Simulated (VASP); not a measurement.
# Lu3PbC (Pm-3m) in VASP: further runs

Lu3PbC is run at these levels: LDA; tasks: single point.

Everything below comes from runs of VASP 6.6.1. Logs are shortened: lines on timing, memory, paths and dates and some standing lists are left out, and cuts for length are marked.

### Step 1. The cell of the first run

Symmetry: Pm-3m, No. 221, cubic system. Conventional cell: a = 4.630 Å, b = 4.630 Å, c = 4.630 Å, α = 90.00°, β = 90.00°, γ = 90.00°. Lu (site symmetry 4/mmm) has 2 C at 2.31 Å within 3.1 Å. Within 4.3 Å of Pb (site symmetry m-3m) lie 12 Lu at 3.27 Å and 8 C at 4.01 Å. Within 3.1 Å of C (site symmetry m-3m) lie 6 Lu at 2.31 Å.

### Step 2. Single point, LDA

Input file INCAR:

```
SYSTEM = Lu3PbC
PREC = Accurate ; ENCUT = 520
EDIFF = 1E-6 ; ISMEAR = 1
SIGMA = 0.1 ; LREAL = .FALSE.
LASPH = .TRUE. ; NELM = 60
ALGO = Normal ; ISIF = 2
LWAVE = .FALSE. ; LCHARG = .FALSE.
GGA = CA ; NBANDS = 54
```

Input file KPOINTS:

```
Automatic mesh
0
G
  6 6 6
  0 0 0
```

Input file POSCAR:

```
Lu3PbC
1.0
    4.6297624939      0.0000000000      0.0000000000
    0.0000000000      4.6297624939      0.0000000000
    0.0000000000      0.0000000000      4.6297624939
Lu Pb C
3 1 1
Direct
    0.5000000000      0.0000000000      0.0000000000
    0.0000000000      0.5000000000      0.0000000000
    0.0000000000      0.0000000000      0.5000000000
    0.5000000000      0.5000000000      0.5000000000
    0.0000000000      0.0000000000      0.0000000000
```

Potentials or basis: VASP PAW PBE potentials, release 64 (Lu, Pb_d, C).

Run with:

```sh
> cat potpaw_PBE.64/Lu/POTCAR potpaw_PBE.64/Pb_d/POTCAR potpaw_PBE.64/C/POTCAR > POTCAR
> mpirun -np 1 vasp_std > vasp.out
```

OUTCAR:

```text
SYSTEM = Lu3PbC
   PREC = Accurate
   ENCUT = 520
   EDIFF = 1E-6
   ISMEAR = 1
   LREAL = .FALSE.
   LASPH = .TRUE.
   NELM = 60
   ISIF = 2
   GGA = CA

 ion  position               nearest neighbor table
   1  0.500  0.000  0.000-   5 2.31   5 2.31   4 3.27   2 3.27   3 3.27   4 3.27   2 3.27   4 3.27
                             4 3.27   2 3.27   3 3.27   3 3.27   3 3.27   2 3.27
   2  0.000  0.500  0.000-   5 2.31   5 2.31   4 3.27   1 3.27   3 3.27   4 3.27   1 3.27   3 3.27
                             3 3.27   3 3.27   1 3.27   4 3.27   4 3.27   1 3.27
   3  0.000  0.000  0.500-   5 2.31   5 2.31   4 3.27   1 3.27   1 3.27   2 3.27   2 3.27   2 3.27
                             4 3.27   2 3.27   1 3.27   4 3.27   1 3.27   4 3.27
   4  0.500  0.500  0.500-   1 3.27   2 3.27   3 3.27   1 3.27   2 3.27   1 3.27   3 3.27   1 3.27
                             2 3.27   3 3.27   2 3.27   3 3.27
   5  0.000  0.000  0.000-   1 2.31   2 2.31   3 2.31   3 2.31   2 2.31   1 2.31

  LATTYP: Found a simple cubic cell.
 ALAT       =     4.6297624939

  Lattice vectors:

 A1 = (   4.6297624939,   0.0000000000,   0.0000000000)
 A2 = (   0.0000000000,   4.6297624939,   0.0000000000)
 A3 = (   0.0000000000,   0.0000000000,   4.6297624939)

Analysis of symmetry for initial positions (statically):
=====================================================================
 Subroutine PRICEL returns:
 Original cell was already a primitive cell.

 Routine SETGRP: Setting up the symmetry group for a
 simple cubic supercell.

 Subroutine GETGRP returns: Found 48 space group operations
 (whereof 48 operations were pure point group operations)
 out of a pool of 48 trial point group operations.

The static configuration has the point symmetry O_h .

Analysis of symmetry for dynamics (positions and initial velocities):
=====================================================================
 Subroutine PRICEL returns:
 Original cell was already a primitive cell.

 Routine SETGRP: Setting up the symmetry group for a
 simple cubic supercell.

 Subroutine GETGRP returns: Found 48 space group operations
 (whereof 48 operations were pure point group operations)
 out of a pool of 48 trial point group operations.

The dynamic configuration has the point symmetry O_h .

 Subroutine INISYM returns: Found 48 space group operations
 (whereof 48 operations are pure point group operations),
 and found     1 'primitive' translations

----------------------------------------------------------------------------------------

                                     Primitive cell

  volume of cell :      99.2376

  direct lattice vectors                    reciprocal lattice vectors
     4.629762494  0.000000000  0.000000000     0.215993801  0.000000000  0.000000000
     0.000000000  4.629762494  0.000000000     0.000000000  0.215993801  0.000000000
     0.000000000  0.000000000  4.629762494     0.000000000  0.000000000  0.215993801

  length of vectors
     4.629762494  4.629762494  4.629762494     0.215993801  0.215993801  0.215993801

  position of ions in fractional coordinates (direct lattice)
     0.500000000  0.000000000  0.000000000
     0.000000000  0.500000000  0.000000000
     0.000000000  0.000000000  0.500000000
     0.500000000  0.500000000  0.500000000
     0.000000000  0.000000000  0.000000000

  ion indices of the primitive-cell ions
   primitive index   ion index
                 1           1
                 2           2
                 3           3
                 4           4
                 5           5

----------------------------------------------------------------------------------------

 KPOINTS: Automatic mesh

Automatic generation of k-mesh.
 Grid dimensions read from file:
 generate k-points for:    6    6    6

 Generating k-lattice:

  Cartesian coordinates                     Fractional coordinates (reciprocal lattice)
     0.035998967  0.000000000  0.000000000     0.166666667  0.000000000  0.000000000
     0.000000000  0.035998967  0.000000000     0.000000000  0.166666667  0.000000000
     0.000000000  0.000000000  0.035998967     0.000000000  0.000000000  0.166666667

  Length of vectors
     0.035998967  0.035998967  0.035998967

  Shift w.r.t. Gamma in fractional coordinates (k-lattice)
     0.000000000  0.000000000  0.000000000

 Subroutine IBZKPT returns following result:
 ===========================================

 Found     20 irreducible k-points:

 Following reciprocal coordinates:
            Coordinates               Weight
  0.000000  0.000000  0.000000      1.000000
  0.166667  0.000000  0.000000      6.000000
  0.333333  0.000000  0.000000      6.000000
  0.500000  0.000000  0.000000      3.000000
  0.166667  0.166667  0.000000     12.000000
  0.333333  0.166667  0.000000     24.000000
[... 12 lines left out ...]
  0.500000  0.500000  0.333333      6.000000
  0.500000  0.500000  0.500000      1.000000
   k-points           NKPTS =     20   k-points in BZ     NKDIM =     20   number of bands    NBANDS=     54
   number of dos      NEDOS =    301   number of ions     NIONS =      5
   total plane-waves  NPLWV =  46656
   dimension x,y,z NGX =    36 NGY =   36 NGZ =   36
   dimension x,y,z NGXF=    72 NGYF=   72 NGZF=   72
   ions per type =               3   1   1
   NGX,Y,Z   is equivalent  to a cutoff of  12.93, 12.93, 12.93 a.u.
   NGXF,Y,Z  is equivalent  to a cutoff of  25.85, 25.85, 25.85 a.u.
 SYSTEM =  Lu3PbC
   PREC   = accura    normal or accurate (medium, high low for compatibility)
   ISTART =      0    job   : 0-new  1-cont  2-samecut
   ICHARG =      2    charge: 1-file 2-atom 10-const
   ISPIN  =      1    spin polarized calculation?
   LNONCOLLINEAR =      F non collinear calculations
   LSORBIT =      F    spin-orbit coupling
   LASPH  =      T    aspherical Exc in radial PAW
   ENCUT  =  520.0 eV  38.22 Ry    6.18 a.u.   8.61  8.61  8.61*2*pi/ulx,y,z
   NELM   =     60;   NELMIN=  2; NELMDL= -5     # of ELM steps
   EDIFF  = 0.1E-05   stopping-criterion for ELM
   LREAL  =      F    real-space projection
   EDIFFG = 0.1E-04   stopping-criterion for IOM
   NSW    =      0    number of steps for IOM
   IBRION =     -1    ionic relax: 0-MD 1-quasi-New 2-CG
   NFREE  =      0    steps in history (QN), initial steepest desc. (CG)
   ISIF   =      2    stress and relaxation
   ISYM   =      2    0-nonsym 1-usesym 2-fastsym
   POTIM  = 0.5000    time-step for ionic-motion
   TEBEG  =    0.0;   TEEND  =   0.0 temperature during run
   PSTRESS=    0.0 pullay stress
   NELECT =      93.0000    total number of electrons
   NUPDOWN=      -1.0000    fix difference up-down
   EMIN   =  10.00;   EMAX   =-10.00  energy-range for DOS
   EFERMI =   0.00;   METHOD = LEGACY
   ISMEAR =     1;   SIGMA  =   0.10  broadening in eV -4-tet -1-fermi 0-gaus
   EFERMI_NEDOS =   21; number of points for ismear=-14 and -15
   IALGO  =     38    algorithm
   IMIX   =      4    mixing-type and parameters
     AMIX     =   0.40;   BMIX     =  1.00
     AMIX_MAG =   1.60;   BMIX_MAG =  1.00
  volume/ion in A,a.u.               =      19.85       133.94
  Fermi-wavevector in a.u.,A,eV,Ry     =   1.602054  3.027443 34.920392  2.566576
  Thomas-Fermi vector in A             =   2.698935
   LORBIT       =      0    0 simple, 1 ext, 2 COOP (PROOUT), +10 PAW based schemes
   GGA     = CA    functional components
   LHFCALC =     F    Hartree Fock is set to
   AEXX    =    0.0000 exact exchange contribution
   IVDW    =     0    specifies the selected vdW correction
   LEPSILON=     F    determine dielectric tensor
   LRPA    =     F    only Hartree local field effects (RPA)
 non-spin polarized calculation
 Methfessel and Paxton  Order N= 1 SIGMA  =   0.10
  energy-cutoff  :      520.00
  volume of cell :       99.24
 maximum number of plane-waves:      2721
 NGX is ok and might be reduce to    36
   NGX = 17   NGY = 17   NGZ = 17

 number of electron      93.0000033 magnetization

 Free energy of the ion-electron system (eV)
  ---------------------------------------------------
  ext. energy  EPLUGINS =         0.00000000
  ---------------------------------------------------
  free energy    TOTEN  =       -33.11616590 eV

  energy without entropy =      -33.11626231  energy(sigma->0) =      -33.11619804

 E-fermi :   5.0625     XC(G=0): -12.0924

 val. band max:        4.9689664834   @ k =   0.3333   0.1667   0.0000
 cond. band min:       5.0762971391   @ k =   0.3333   0.1667   0.0000
 fundamental gap:      0.1073306557
 Fermi energy:         5.0624965383

 k-point     1 :       0.0000    0.0000    0.0000
  band No.  band energies     occupation
      1     -50.6898      2.00000
      2     -50.6226      2.00000
      3     -50.6226      2.00000
      4     -21.9220      2.00000
      5     -21.9220      2.00000
      6     -21.9220      2.00000
[... 46 lines left out ...]
     53       8.5250      0.00000
     54       8.5250      0.00000

 k-point     2 :       0.1667    0.0000    0.0000
  band No.  band energies     occupation
      1     -50.6858      2.00000
      2     -50.6266      2.00000
      3     -50.6226      2.00000
      4     -21.8997      2.00000
      5     -21.8997      2.00000
      6     -21.8916      2.00000
[... 46 lines left out ...]
     53       8.2166      0.00000
     54       8.8942      0.00000

 k-point     3 :       0.3333    0.0000    0.0000
  band No.  band energies     occupation
      1     -50.6756      2.00000
      2     -50.6368      2.00000
      3     -50.6225      2.00000
      4     -21.8453      2.00000
      5     -21.8453      2.00000
      6     -21.8104      2.00000
[... 46 lines left out ...]
     53       7.8668      0.00000
     54       8.9107      0.00000
[... 856 lines left out ...]
 k-point    19 :       0.5000    0.5000    0.3333
  band No.  band energies     occupation
      1     -50.6448      2.00000
      2     -50.6448      2.00000
      3     -50.6448      2.00000
      4     -22.0695      2.00000
      5     -21.9312      2.00000
      6     -21.8954      2.00000
[... 46 lines left out ...]
     53       8.4989      0.00000
     54       9.0134      0.00000

 k-point    20 :       0.5000    0.5000    0.5000
  band No.  band energies     occupation
      1     -50.6448      2.00000
      2     -50.6448      2.00000
      3     -50.6448      2.00000
      4     -22.1225      2.00000
      5     -21.9293      2.00000
      6     -21.9293      2.00000
[... 46 lines left out ...]
     53       8.3409      0.00000
     54       9.3240      0.00000

------------------------ aborting loop because EDIFF is reached ----------------------------------------

  FORCE on cell =-STRESS in cart. coord.  units (eV):
  Direction    XX          YY          ZZ          XY          YZ          ZX
  --------------------------------------------------------------------------------------
  -------------------------------------------------------------------------------------
  Total        1.8488436      1.8488436      1.8488436     -0.0000000     -0.0000000     -0.0000000
  in kB       29.8493321     29.8493321     29.8493321     -0.0000000     -0.0000000     -0.0000000
  external PRESSURE =      29.8493321 kB  Pullay stress =       0.0000000 kB

 VOLUME and BASIS-vectors are now :
 -----------------------------------------------------------------------------
  energy-cutoff  :      520.00
  volume of cell :       99.24
      direct lattice vectors                 reciprocal lattice vectors
     4.629762494  0.000000000  0.000000000     0.215993801  0.000000000  0.000000000
     0.000000000  4.629762494  0.000000000     0.000000000  0.215993801  0.000000000
     0.000000000  0.000000000  4.629762494     0.000000000  0.000000000  0.215993801

 POSITION                                       TOTAL-FORCE (eV/Angst)
 -----------------------------------------------------------------------------------
      2.31488      0.00000      0.00000         0.000000      0.000000      0.000000
      0.00000      2.31488      0.00000         0.000000      0.000000      0.000000
      0.00000      0.00000      2.31488         0.000000      0.000000      0.000000
      2.31488      2.31488      2.31488         0.000000      0.000000      0.000000
      0.00000      0.00000      0.00000         0.000000      0.000000      0.000000
 -----------------------------------------------------------------------------------
    total drift:                                0.000000      0.000000     -0.000000

  FREE ENERGIE OF THE ION-ELECTRON SYSTEM (eV)
  ---------------------------------------------------
  free  energy   TOTEN  =       -33.1161659044 eV

  energy  without entropy=      -33.1162623117  energy(sigma->0) =      -33.11619804
```

Run time: 45 s. Hardware: 1 thread of Intel Xeon 6975P-C (Granite Rapids), shared host; peak memory 0.23 GiB.

Results:

```yaml
Free_energy: -33.1162 eV
Pressure: 3.0 GPa
Band_gap_on_the_k_mesh: zero (an odd number of electrons rules out a gap without spin polarisation)
```

Caveat: the PAW data sets were made with another functional, which shifts forces and pressure a little; spin-orbit coupling is left out, which moves the levels of the heavy elements.

[end of part 1 of 2]
